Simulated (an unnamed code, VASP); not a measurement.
## Two plane-wave programs on Si

```xyz
2
Lattice="0.0000 2.7219 2.7219 2.7219 0.0000 2.7219 2.7219 2.7219 0.0000" Properties=species:S:1:pos:R:3 pbc="T T T"
Si    1.3609    1.3609    1.3609
Si    0.0000    0.0000    0.0000
```

Alike in both runs: task single point; functional PBE; dispersion D3(BJ); k mesh 2 × 2 × 2; occupations gaussian, width 0.1 eV; collinear spin.

```csv
,VASP,unnamed code
version,VASP 6.6.1,unnamed code
potentials or method,"VASP PAW PBE potentials, release 64 (Si), cutoff 500 eV","scalar-relativistic, plane waves, PAW"
valence electrons in the cell,8,8
```

VASP gave:

- gap on the k mesh at the Fermi level (eV): 0.61
- least direct gap on the mesh (eV): 2.44
- pressure (GPa): 6.6
- net moment per atom (μB): 0.00

Task: What did the unnamed code give for the same quantities?

Result: gap on the k mesh at the Fermi level (eV): 0.61; least direct gap on the mesh (eV): 2.44; pressure (GPa): 6.7; net moment per atom (μB): 0.00.

The unnamed code's warnings: seeded moment not kept.

The k mesh is coarse, so the values compare programs but aren't converged.

Cost of the runs:

|  | VASP | unnamed code |
| --- | --- | --- |
| wall time | not given | 8.4 s |
| run on | 1 core | 1 thread |
| processor | Intel Xeon 8259CL | Arm Neoverse N1 |
| launch command | `mpirun -np 1 vasp_std > vasp.out` | `dft run input.yaml --threads 1 --pin off --max-ram 1331MiB --backend cpu --events-out ev --progress --plain --runs-dir out` |

Each time is that of a single run on a host shared with other jobs, which can slow it. A time includes anything else that the run computed. The unnamed code was a development build. These times show the scale of the cost.
